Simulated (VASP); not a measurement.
## TaSi2: free energy less that at the narrowest width against fermi-Dirac width σ, fitted and tested on a withheld row

The database entry behind the starting cell has ideal inner coordinates that were not refined, so it need not match the best structure at ambient conditions.

System: TaSi2, 3 Ta and 6 Si in the cell, space group P6_222. From the study “TaSi2: accuracy against cost in the number of MPI ranks and smearing”.

Method: convergence of LDA results with the smearing; plane waves and PAW (VASP 6.6.1). Going from 1 ranks to 8 ranks shortens the run by a factor of 3.0; on a shared host such times are rough.

One cell and one 6×6×4 mesh.

Results; the value marked ? is withheld:

| Fermi-Dirac width σ (eV) | free energy less that at the narrowest width (meV/atom) |
| --- | --- |
| 0.01 | 0.0 |
| 0.05 | -2.0 |
| 0.1 | -7.2 |
| 0.2 | ? |
| 0.5 | -131.0 |

**Question.** Fit the rows given and predict the free energy less that at the narrowest width at fermi-Dirac width σ = 0.2 eV.

**Law.** In a metal whose density of states N is smooth at the Fermi level, smearing lowers the free energy by π² N σ²/6; the slope and curvature of N add a term in σ⁴, so the fit is a parabola in s = σ². In symbols, F = c0 + c1 s + c2 s², with free energy less that at the narrowest width in meV/atom.

**Fit.** Least squares on 4 rows gives c0 = -0.037667, c1 = -728.083 and c2 = 816.937.

| Fermi-Dirac width σ (eV) | s | computed | fit | computed − fit |
| --- | --- | --- | --- | --- |
| 0.01 | 1.000e-4 | 0.0 | -0.11 | 0.11 |
| 0.05 | 0.0025 | -2.0 | -1.85 | -0.15 |
| 0.1 | 0.01 | -7.2 | -7.24 | 0.04 |
| 0.5 | 0.25 | -131.0 | -131.00 | 0.00 |

The linear term gives N = 0.44 states per eV and atom, an average over the width; on a finite mesh the narrowest widths see single levels, not a smooth N.

**Prediction.** At fermi-Dirac width σ = 0.2 eV, s = 0.04, so the law predicts -27.85 meV/atom. The computed value is -23.8 meV/atom, 4.05 above the prediction. The row lies between fitted rows, so this is an interpolation.

So the prediction fails: the law follows the fitted rows but not this one.

Wall times in the study that this comes from, which may hold more runs than are used here (VASP, SCF, LDA, TaSi2, 9 atoms, k-mesh 6×6×4, cutoff 400 eV), on shared hosts:

| hardware | runs | wall time |
| --- | --- | --- |
| 1 MPI rank of Intel Xeon Platinum 8375C at 2.90GHz (Ice Lake) | 1 | 49 s |
| 2 MPI ranks of Intel Xeon Platinum 8375C at 2.90GHz (Ice Lake) | 1 | 28 s |
| 4 MPI ranks of Intel Xeon Platinum 8375C at 2.90GHz (Ice Lake) | 1 | 19 s |
| 8 MPI ranks of Intel Xeon Platinum 8375C at 2.90GHz (Ice Lake) | 12 | 10 to 16 s each |

[Hosts, paths, dates, database ids (printed as entryN), source tags and the programs' standing remarks are cut or masked in the printed files.]

[A measured line is paired with the nearest computed mode of its activity, which favours agreement.]

[In band tables of VASP the shares of atoms and orbitals are scaled to a sum of 1 inside the atoms' spheres.]
